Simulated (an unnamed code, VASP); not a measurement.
# Cross-check of TiRu between VASP and the unnamed code

Aim: how closely do two programs agree when they are given the same cell, functional and k mesh? The two relaxations start from unlike cells of this crystal (the structure described is the unnamed code's start), so only their ends are compared.

Program: the unnamed code. Level of theory: plane waves, with VASP 6.6.1 beside it; PBEsol. Results are calculated unless marked as measured.

## Step 1: Starting point

Symmetry: Pm-3m, No. 221, cubic system. The conventional cell has a = 3.067 Å, b = 3.067 Å, c = 3.067 Å, α = 90.00°, β = 90.00°, γ = 90.00°. Nearest to Ti lie 8 Ru at 2.66 Å. Nearest to Ru lie 8 Ti at 2.66 Å. Farther neighbours are not listed.

## Step 2: unnamed code: relaxation of cell and atoms, PBEsol

The unnamed code runs on its PAW soft_1 files.

The relaxed volume is the usual yardstick between codes: in a stiff, nearly cubic crystal its relative difference is about their pressure difference at one cell divided by the bulk modulus.

Contents of input.yaml:

```yaml
crystal:
  lattice:
    - [3.067, 0.0, 0.0]
    - [0.0, 3.067, 0.0]
    - [0.0, 0.0, 3.067]
  atoms:
    - { symbol: Ti, position: [0.5, 0.5, 0.5] }
    - { symbol: Ru, position: [0.0, 0.0, 0.0] }
kpoints:
  mp_grid: { grid: [10, 10, 10] }
hamiltonian:
  xc: pbesol
  pseudopotentials: { kind: paw, paw: { folder: soft_1 }, xc_functional: pbe }
scf:
  occupations: { method: gaussian, width: 0.1 }
output:
  forces: true
  stress: true
  eigenvalues: true
relax:
  adjacent_minimum: "off"
  f_tol: 0.005
  max_steps: 80
  cell: { stress_tol: 0.05 }
```

On the command line:

```
$ dft run input.yaml --threads 4 --pin off --max-ram 12288MiB --backend cpu --events-out ev --progress --plain --runs-dir out
```

Numbers of over 12 decimals in the logs are rounded to 6 here.

Log:

```text
Engine: dft, aarch64-unknown-linux-gnu
Pseudopotentials: kind: paw
Pseudopotential: Ti, paw, valence charge 12, recommended cutoff 420 eV (normal), soft_1/Ti.paw
Pseudopotential: Ru, paw, valence charge 16, recommended cutoff 420 eV (normal), soft_1/Ru.paw
Functional definition: PBEsol
  exchange = pbesol_x
  correlation = pbesol_c
Crystal: 2 atoms, lattice volume = 28.850 Å³
Basis set: ecut = 420 eV, 587 PW (Γ), exchange–correlation on 48×48×48 points (8 copies of the dense FFT grid, shifted against one another)
Bands: 18, of which v1, the nominal top of the filled ones, is band 14 counted from 1 (13 counted from 0)
Symmetry: 48 space group operations
Space group: Pm-3m (ITA 221), of the structure as read, at distance tolerance 3.1e-5 Å
k-points: 56 of 1000
Non-local potential: Ti, projectors of the file, l = 0: 3, l = 1: 2, l = 2: 3, l = 3: 1
Non-local potential: Ru, projectors of the file, l = 0: 3, l = 1: 2, l = 2: 2, l = 3: 1
PAW form: soft (Blöchl's): semilocal exchange-correlation on the pseudo side does not see the compensation charge
PAW frozen core: Ti, regenerated for the run's functional, and the local potential with it (the file was generated under x = pbe(κ = 0.804, μ = 0.219515), c = pbe(β = 0.066725))
PAW frozen core: Ru, regenerated for the run's functional, and the local potential with it (the file was generated under x = pbe(κ = 0.804, μ = 0.219515), c = pbe(β = 0.066725))
PAW one-centre angular grid: Ti, 590 points (default); XC on 64 Gauss nodes
PAW one-centre angular grid: Ru, 590 points (default); XC on 64 Gauss nodes
Initial density: superposition of atomic densities (chi_scale 0.1, normalization cell, long waves kept (reshape's long-wave potential 0.00 eV rms))
Initial wavefunctions: pseudopotential atomic-orbital guess
Functional: x = pbesol(κ = 0.804, μ = 0.123457), c = pbesol(β = 0.046)
SCF iter   1: F=—  HF=-8296.530442 eV  |F-HF|=—  |Δ(HF+E_count)|=         —  Δρ=3.11e-1  dr2=4.69e1  ethr=3.10e-3  ⟨swp⟩=4.5  Hψ=3961  notcnv=0
preconditioner: auto → none  [metal: Δε(μ)=0.116 eV  Ē_g=4.337 eV  σ=0.100 eV  W_gap=0.49  n_scr=6 (ndim 8)  ℏωp=23.9 eV  f_vac=0.000  D(μ)=0.70/eV (n_scr^D=6)  sad-step TF]
SCF iter   2: F=—  HF=-8294.111514 eV  |F-HF|=—  |Δ(HF+E_count)|=    2.42e0  Δρ=2.38e-1  dr2=2.79e1  ethr=3.10e-3  ⟨swp⟩=2.0  Hψ=2349  notcnv=0  defer=2
SCF iter   3: F=—  HF=-8292.088499 eV  |F-HF|=—  |Δ(HF+E_count)|=    2.02e0  Δρ=4.69e-2  dr2=1.03e0  ethr=3.10e-3  ⟨swp⟩=3.0  Hψ=2068  notcnv=0  defer=2
SCF iter   4: F=—  HF=-8291.961619 eV  |F-HF|=—  |Δ(HF+E_count)|=   1.27e-1  Δρ=1.08e-2  dr2=2.75e-2  ethr=3.10e-3  ⟨swp⟩=2.3  Hψ=1797  notcnv=0  defer=2
SCF iter   5: F=—  HF=-8291.959376 eV  |F-HF|=—  |Δ(HF+E_count)|=   2.24e-3  Δρ=5.70e-3  dr2=1.04e-2  ethr=9.82e-5  ⟨swp⟩=2.1  Hψ=1991  notcnv=0  defer=4
SCF iter   6: F=—  HF=-8291.957938 eV  |F-HF|=—  |Δ(HF+E_count)|=   1.44e-3  Δρ=6.80e-4  dr2=1.94e-4  ethr=3.71e-5  ⟨swp⟩=2.3  Hψ=1346  notcnv=0  defer=4
SCF iter   7: F=—  HF=-8291.957913 eV  |F-HF|=—  |Δ(HF+E_count)|=   2.47e-5  Δρ=6.65e-5  dr2=2.00e-6  ethr=6.91e-7  ⟨swp⟩=2.0  Hψ=1150  notcnv=0  defer=4
SCF iter   8: F=—  HF=-8291.957931 eV  |F-HF|=—  |Δ(HF+E_count)|=   1.80e-5  Δρ=1.20e-5  dr2=3.51e-8  ethr=3.57e-10  ⟨swp⟩=3.4  Hψ=4003  notcnv=0
SCF iter   9: F=-8291.957931 eV  HF=-8291.957931 eV  |F-HF|=5.46e-11  |Δ(HF+E_count)|=   6.11e-9  Δρ=6.95e-7  dr2=8.27e-11  ethr=1.25e-10  ⟨swp⟩=1.2  Hψ=3102  notcnv=0
the search or the solves at the SCF's close seem to have found levels that the self-consistency loop had missed (the run counts 1). By its estimate they hold under 1e-12 electrons; where the run keeps them, the occupations were computed again with them
SCF 1 converged in 9 iterations: F = -8291.957931 eV  dr2 = 8.27e-11
  greatest PAW one-centre occupation: 1.000 electrons in one spin orbital (limit 2), on the Ru atom at site 1 (counted from 0), in its partial waves of l = 0
relax step   1: F+E_penalty+E_count = -8291.95793126 eV  Δ(F+E_penalty+E_count) = +0.000e0 eV  max|allowed force component| = 2.432e-30 eV/Å  Δτ_max = 0.0000 Å  P = -4.658 GPa  Ω = 28.850 Å³  (9 SCF iters, dr2 threshold 1.00e-7 eV, accepted)
[...]
relax step   3: F+E_penalty+E_count = -8291.96713055 eV  Δ(F+E_penalty+E_count) = -6.184e-3 eV  max|allowed force component| = 1.808e-30 eV/Å  Δτ_max = 0.0000 Å  P = -0.138 GPa  Ω = 28.275 Å³  energy of the carried Pulay correction = +4.604e-4 eV  (6 SCF iters, dr2 threshold 2.00e-7 eV, accepted)
[...]
relax step   4: F+E_penalty+E_count = -8291.96715102 eV  Δ(F+E_penalty+E_count) = -2.047e-5 eV  max|allowed force component| = 6.114e-30 eV/Å  Δτ_max = 0.0000 Å  P = -0.001 GPa  Ω = 28.259 Å³  energy of the carried Pulay correction = +4.738e-4 eV  (6 SCF iters, dr2 threshold 4.74e-8 eV, accepted)
[...]
relax step   5: F+E_penalty+E_count = -8291.96664538 eV  Δ(F+E_penalty+E_count) = +5.056e-4 eV  max|allowed force component| = 4.536e-30 eV/Å  Δτ_max = 0.0000 Å  P = +0.004 GPa  Ω = 28.259 Å³  stress off target by 4.17e-3 GPa  SCF on the basis re-selected at this cell (its energy is not comparable with the rows above)  (9 SCF iters)
basis re-selected at this cell: Δ(F+E_penalty+E_count) = +5.056e-4 eV, ΔP = +0.005 GPa vs the last step (what re-selecting the basis moved, of the pressure what is left beyond the Pulay correction that the steps carried, after the strain that the cell walked since its last selection, with what the two solves' SCF thresholds leave and, on support functions, any second-order correction that the steps lacked; it is no m [...]
SCF converged after 9 iterations
Free energy (F): -8291.966645 eV
Harris-Foulkes:  -8291.966645 eV  (|F-HF|=0.00e0)
Internal energy: -8291.964759 eV  (E = F + TS)
E sigma→0 (E₀):  -8291.965702 eV
Entropy (-TS):   -0.001887 eV (-0.943 meV/atom)
Fermi energy:    19.459280 eV
--- Per-component energies (eV) ---
  E_band       = -203.704736
  E_kinetic    = 742.750561
  E_local      = -2114.826635  (includes V_loc(G=0)·N_el)
  E_nonlocal   = 476.712197
  E_hartree    = 756.867948
  E_xc         = -285.817951
  E_vxc        = -361.470641  (∫ρ·V_xc dr)
  E_paw        = -4457.461915  (= ΣΔE_a)
  E_vpaw       = -460.606686  (= ΣTr[D̂ρ^β])
  E_aug_tail   = 0.000573  (compensation charges beyond the density's cutoff)
  E_ewald      = -3410.582217
  E_core_change = 0.392681  (= ΣΔE_core)
  E_smearing   = -0.001887  (= −TS)
  E_closure    = 0.000000  (closes the sum)
  Σ components = -8291.966645   (vs F -8291.966645, Δ=0.00e0)
--- Forces (eV/Å), atoms counted from 1 ---
  atom   1  Ti    -0.00000000    -0.00000000     0.00000000
  atom   2  Ru    -0.00000000    -0.00000000     0.00000000
  max |Σ_I F_I| component: 9.86e-30 eV/Å
--- Stress (GPa, compression-positive) ---
        0.004167       0.000000      -0.000000
        0.000000       0.004167      -0.000000
       -0.000000      -0.000000       0.004167
  P = ⅓ Tr σ = 0.0042 GPa (0.042 kbar)
--- Band table (eV; the first three rows and the last of 56) ---
  k-point 0: bands = [... 10 lower, 14.3723, 17.9537, 17.9537, 17.9537, 21.0352, 21.0352, 22.8398, 22.8398]
  k-point 1: bands = [... 10 lower, 14.5306, 17.9205, 17.9205, 18.0236, 20.8390, 21.1056, 22.4674, 22.4674]
  k-point 2: bands = [... 10 lower, 14.9630, 17.8421, 17.8421, 18.2225, 20.3026, 21.2885, 21.6776, 21.6776]
  k-point 55: bands = [... 10 lower, 15.9596, 18.0048, 18.0048, 18.0048, 20.0728, 20.0728, 22.4844, 22.4844]
--- Relaxed structure (4 steps of the walk, 4 accepted, 1 SCFs on fresh bases) ---
  F+E_penalty+E_count = -8291.96664538 eV   max|allowed force component| = 4.536e-30 eV/Å   (the final SCF, on the basis selected at the relaxed cell)
  cell:  # Å, volume = 28.2589 Å³
    - [3.045918, 0, 0]
    - [0, 3.045918, 0]
    - [0, 0, 3.045918]
  atoms:
    - { symbol: Ti, position: [0.5, 0.5, 0.5] }
    - { symbol: Ru, position: [0, 0, 0] }
```

Wall time 3.3 s (4 threads of Arm Neoverse V1, shared host); peak memory 0.34 GiB.

Reading the cycles: dr2 is the Hartree energy of the density residual (eV), the measure of convergence; HF is the Harris–Foulkes estimate of the energy, which meets the free energy F at convergence.

## Step 3: VASP: relaxation of cell and atoms, PBEsol

Its own start cell and the same functional, mesh and smearing now go to VASP, with its own data sets.

Lines of VASP's logs that name or quote its potential files are left out.

Contents of INCAR:

```
SYSTEM = TiRu
PREC = Accurate
ENCUT = 500
EDIFF = 1E-07
NELM = 120
ISMEAR = 0
SIGMA = 0.1
LREAL = .FALSE.
ALGO = Normal
GGA = PS
NBANDS = 19
LASPH = .TRUE.
LORBIT = 11
LWAVE = .FALSE.
LCHARG = .FALSE.
ISIF = 3
IBRION = 2
NSW = 80
EDIFFG = -0.005
GGA_COMPAT = .FALSE.
NELMIN = 4
KPAR = 2
```

Contents of POSCAR:

```
TiRu
1.0
    3.0454824654      0.0000000000      0.0000000000
    0.0000000000      3.0454824654      0.0000000000
    0.0000000000      0.0000000000      3.0454824654
Ti Ru
1 1
Direct
    0.5000000000      0.5000000000      0.5000000000
    0.0000000000      0.0000000000      0.0000000000
```

Contents of KPOINTS:

```
Automatic mesh
0
Gamma
10 10 10
0 0 0
```

The projector-augmented-wave data sets are Ti_sv and Ru_pv (PBE family, release 64).

On the command line:

```
$ mpirun -np 2 vasp_std
```

Log:

```text
[banner, memory and clock lines left out]
running    2 mpi-ranks, on    1 nodes
 distrk:  each k-point on    1 cores,    2 groups
 distr:  one band on    1 cores,    1 groups

 POSCAR found type information on POSCAR TiRu
 POSCAR found :  2 types and       2 ions
|                                                                             |
|               ----> ADVICE to this user running VASP <----                  |
|                                                                             |
|     You enforced a specific xc type in the INCAR file but a different       |
|     [... a line on the potential file left out ...]
|     I HOPE YOU KNOW WHAT YOU ARE DOING!                                     |
|                                                                             |

 LDA part: xc-table for (Slater+PW92), standard interpolation
 POSCAR, INCAR and KPOINTS ok, starting setup
 FFT: planning ... GRIDC
 FFT: planning ... GRID_SOFT
 FFT: planning ... GRID
 WAVECAR not read
 entering main loop
       N       E                     dE             d eps       ncg     rms          rms(c)
DAV:   1     0.273907969134E+03    0.27391E+03   -0.14145E+04  2128   0.160E+03
DAV:   2    -0.366909801883E+01   -0.27758E+03   -0.27110E+03  2226   0.461E+02
DAV:   3    -0.216246428485E+02   -0.17956E+02   -0.17611E+02  3578   0.107E+02
DAV:   4    -0.222827930130E+02   -0.65815E+00   -0.65631E+00  2453   0.162E+01
DAV:   5    -0.223053209671E+02   -0.22528E-01   -0.22526E-01  2864   0.246E+00    0.152E+01
DAV:   6    -0.206706672683E+02    0.16347E+01   -0.98360E+00  2266   0.312E+01    0.944E+00
DAV:   7    -0.202869771705E+02    0.38369E+00   -0.87532E+00  2284   0.200E+01    0.447E+00
DAV:   8    -0.200163671062E+02    0.27061E+00   -0.12316E+00  2521   0.910E+00    0.156E+00
DAV:   9    -0.200230623537E+02   -0.66952E-02   -0.71660E-02  2328   0.204E+00    0.360E-01
DAV:  10    -0.200225818632E+02    0.48049E-03   -0.78039E-03  2520   0.808E-01    0.113E-01
DAV:  11    -0.200227931638E+02   -0.21130E-03   -0.56917E-04  2623   0.225E-01    0.999E-02
DAV:  12    -0.200226623309E+02    0.13083E-03   -0.38075E-04  2298   0.118E-01    0.232E-02
DAV:  13    -0.200226643558E+02   -0.20249E-05   -0.14017E-05  2406   0.359E-02    0.811E-03
DAV:  14    -0.200226644269E+02   -0.71049E-07   -0.75140E-07  2588   0.749E-03
   1 F= -.20022664E+02 E0= -.20021686E+02  d E =-.200227E+02
 curvature:   0.00 expect dE= 0.000E+00 dE for cont linesearch  0.000E+00
 trial: gam= 0.00000 g(F)=  0.000E+00 g(S)=  0.263E-04 ort = 0.000E+00 (trialstep = 0.100E+01)
 search vector abs. value=  0.263E-04
 bond charge predicted
       N       E                     dE             d eps       ncg     rms          rms(c)
DAV:   1    -0.200234802569E+02   -0.81590E-03   -0.17416E-02  2194   0.155E+00    0.257E-01
DAV:   2    -0.200231632600E+02    0.31700E-03   -0.92912E-03  2201   0.637E-01    0.216E-01
DAV:   3    -0.200226735264E+02    0.48973E-03   -0.47251E-03  2524   0.483E-01    0.617E-02
DAV:   4    -0.200226244974E+02    0.49029E-04   -0.38858E-04  2398   0.124E-01    0.205E-02
DAV:   5    -0.200226346779E+02   -0.10180E-04   -0.24217E-05  2959   0.260E-02    0.121E-02
DAV:   6    -0.200226419605E+02   -0.72827E-05   -0.11910E-05  3214   0.168E-02    0.494E-03
DAV:   7    -0.200226424586E+02   -0.49810E-06   -0.97010E-07  2243   0.664E-03    0.138E-03
DAV:   8    -0.200226425386E+02   -0.79918E-07   -0.95350E-08  1630   0.185E-03
   2 F= -.20022643E+02 E0= -.20021654E+02  d E =0.218883E-04
 trial-energy change:    0.000022  1 .order    0.000017   -0.000026    0.000060
 step:   0.2399(harm=  0.3054)  dis= 0.00000  next Energy=   -20.022668 (dE=-0.308E-05)
 bond charge predicted
       N       E                     dE             d eps       ncg     rms          rms(c)
DAV:   1    -0.200231516020E+02   -0.50914E-03   -0.10096E-02  2194   0.118E+00    0.195E-01
DAV:   2    -0.200229817687E+02    0.16983E-03   -0.54541E-03  2198   0.486E-01    0.166E-01
DAV:   3    -0.200226888619E+02    0.29291E-03   -0.28003E-03  2540   0.371E-01    0.469E-02
DAV:   4    -0.200226596462E+02    0.29216E-04   -0.22250E-04  2398   0.933E-02    0.152E-02
DAV:   5    -0.200226637096E+02   -0.40634E-05   -0.13359E-05  2918   0.194E-02    0.901E-03
DAV:   6    -0.200226663455E+02   -0.26359E-05   -0.71578E-06  3262   0.120E-02    0.415E-03
DAV:   7    -0.200226664076E+02   -0.62123E-07   -0.59289E-07  2136   0.527E-03
   3 F= -.20022666E+02 E0= -.20021686E+02  d E =-.198075E-05
 curvature:  -0.15 expect dE=-0.341E-06 dE for cont linesearch -0.341E-06
 trial: gam= 0.00000 g(F)=  0.204E-65 g(S)=  0.226E-05 ort =-0.770E-05 (trialstep = 0.848E+00)
 search vector abs. value=  0.226E-05
 reached required accuracy - stopping structural energy minimisation
```

Parts of OUTCAR (step 3):

```text
ion  position               nearest neighbor table
   1  0.500  0.500  0.500-   2 2.64   2 2.64   2 2.64   2 2.64   2 2.64   2 2.64   2 2.64   2 2.64

  LATTYP: Found a simple cubic cell.
 ALAT       =     3.0454824654

 Subroutine GETGRP returns: Found 48 space group operations
 (whereof 48 operations were pure point group operations)

The static configuration has the point symmetry O_h .

 Found     56 irreducible k-points:

   k-points           NKPTS =     56   k-points in BZ     NKDIM =     56   number of bands    NBANDS=     19

   dimension x,y,z NGX =    24 NGY =   24 NGZ =   24
   dimension x,y,z NGXF=    48 NGYF=   48 NGZF=   48

   ENCUT  =  500.0 eV  36.75 Ry    6.06 a.u.   5.55  5.55  5.55*2*pi/ulx,y,z

   NELECT =      26.0000    total number of electrons

 k-points in reciprocal lattice and weights: Automatic mesh
   0.00000000  0.00000000  0.00000000       0.001
   0.10000000  0.00000000  0.00000000       0.006
   0.20000000  0.00000000  0.00000000       0.006
   0.30000000  0.00000000  0.00000000       0.006
   0.40000000  0.00000000  0.00000000       0.006
   0.50000000  0.00000000  0.00000000       0.003
   0.10000000  0.10000000  0.00000000       0.012
   0.20000000  0.10000000  0.00000000       0.024
   0.30000000  0.10000000  0.00000000       0.024
[...]
0.50000000  0.50000000  0.40000000       0.006
   0.50000000  0.50000000  0.50000000       0.001

 average (electrostatic) potential at core
       1 -69.4692       2 -68.1435

 E-fermi :  11.3854

 k-point     1 :       0.0000    0.0000    0.0000
  band No.  band energies     occupation
    ...
      9       6.3000      2.00000
     10       6.3000      2.00000
     11       9.8814      2.00000
     12       9.8814      2.00000
     13       9.8814      2.00000
     14      12.9573      0.00000
     15      12.9573      0.00000
     16      14.7551      0.00000
     17      14.7551      0.00000
     18      14.7551      0.00000
    ...

 k-point     2 :       0.1000    0.0000    0.0000
  band No.  band energies     occupation
    ...
      9       6.4011      2.00000
     10       6.4584      2.00000
     11       9.8480      2.00000
     12       9.8480      2.00000
     13       9.9509      2.00000
     14      12.7611      0.00000
     15      13.0274      0.00000
     16      14.3838      0.00000
     17      14.3838      0.00000
     18      14.6433      0.00000
    ...

 k-point     3 :       0.2000    0.0000    0.0000
  band No.  band energies     occupation
    ...
      9       6.6944      2.00000
     10       6.8907      2.00000
     11       9.7689      2.00000
     12       9.7689      2.00000
     13      10.1489      2.00000
     14      12.2247      0.00000
     15      13.2099      0.00000
     16      13.5953      0.00000
     17      13.5953      0.00000
     18      14.3361      0.00000
    ...

  Total        0.0055832      0.0055832      0.0055832      0.0000000     -0.0000000     -0.0000000
  in kB        0.3167868      0.3167868      0.3167868      0.0000000     -0.0000000     -0.0000000
  external PRESSURE =       0.3167868 kB  Pullay stress =       0.0000000 kB

  energy-cutoff  :      500.00
  volume of cell :       28.24
      direct lattice vectors                 reciprocal lattice vectors
     3.045146697 -0.000000000 -0.000000000     0.328391404 -0.000000000 -0.000000000
     0.000000000  3.045146697 -0.000000000     0.000000000  0.328391404 -0.000000000
     0.000000000  0.000000000  3.045146697     0.000000000  0.000000000  0.328391404

 POSITION                                       TOTAL-FORCE (eV/Angst)
 -----------------------------------------------------------------------------------
      1.52257      1.52257      1.52257         0.000000      0.000000      0.000000
      0.00000      0.00000      0.00000        -0.000000     -0.000000      0.000000
 -----------------------------------------------------------------------------------
    total drift:                                0.000000      0.000000     -0.000000

  FREE ENERGIE OF THE ION-ELECTRON SYSTEM (eV)
  ---------------------------------------------------
  free  energy   TOTEN  =       -20.0226664076 eV

  energy  without entropy=      -20.0207061988  energy(sigma->0) =      -20.02168630

 reached required accuracy - stopping structural energy minimisation

 total charge
# of ion       s       p       d       tot
------------------------------------------
    1        2.265   6.215   1.884  10.364
    2        0.409   6.270   6.069  12.748
--------------------------------------------------
tot          2.674  12.485   7.953  23.112

[... 3 further parts left out ...]
```

CONTCAR:

```
TiRu
   1.00000000000000
     3.0451466968466407   -0.0000000000000000   -0.0000000000000000
     0.0000000000000000    3.0451466968466407   -0.0000000000000000
     0.0000000000000000    0.0000000000000000    3.0451466968466407
  Ti              Ru
     1     1
Direct
     0.5000000000000000    0.5000000000000000    0.5000000000000000
     0.0000000000000000    0.0000000000000000    0.0000000000000000
```

## Step 4: Differences

Known differences besides the potentials themselves: the data sets hold 28 valence electrons in the unnamed code (on its PAW soft_1 files) and 26 in VASP; the cutoff is 420 eV in the unnamed code and 500 eV in VASP; the unnamed code makes its cores anew for this functional, VASP keeps those of its PBE data sets; the unnamed code adds a Pulay correction to the stress that steers its cell, VASP none. Total energies have different zeros and are not compared.

Both answers:

```csv
quantity,unnamed code,VASP,difference
volume (Å³),28.26,28.24,+0.08 %
"edge a after relaxation, in the typed setting (Å)",3.046,3.045,+0.03 %
```

## Step 5: Outcome

| Quantity | Value |
| --- | --- |
| difference in volume (relaxation of cell and atoms, PBEsol) | 0.076 % |

The difference in volume is 0.076 % (relaxation of cell and atoms, PBEsol), within the 1.2 % picked in this series as the mark of a large difference, as far as the stopping tolerances let one tell. The data sets hold unlike numbers of valence electrons (28 in the unnamed code and 26 in VASP), so part of the differences may come from the potentials. Such differences can come from data sets, numerical settings and the points named under the comparisons, not from the functional's error against experiment.

[Lines on the potential files, build, host, timing and source positions are cut from VASP's logs without a mark.]

[Logs are printed without paths, hosts, clocks, repeated set-up lines and the standing remarks that a program may print on its own settings, such as how far it seeks lower states.]

[Hosts, paths, dates, database ids (printed as entryN), source tags and the programs' standing remarks are cut or masked in the printed files.]

[VASP runs that did not converge can be left out without a line of their own.]
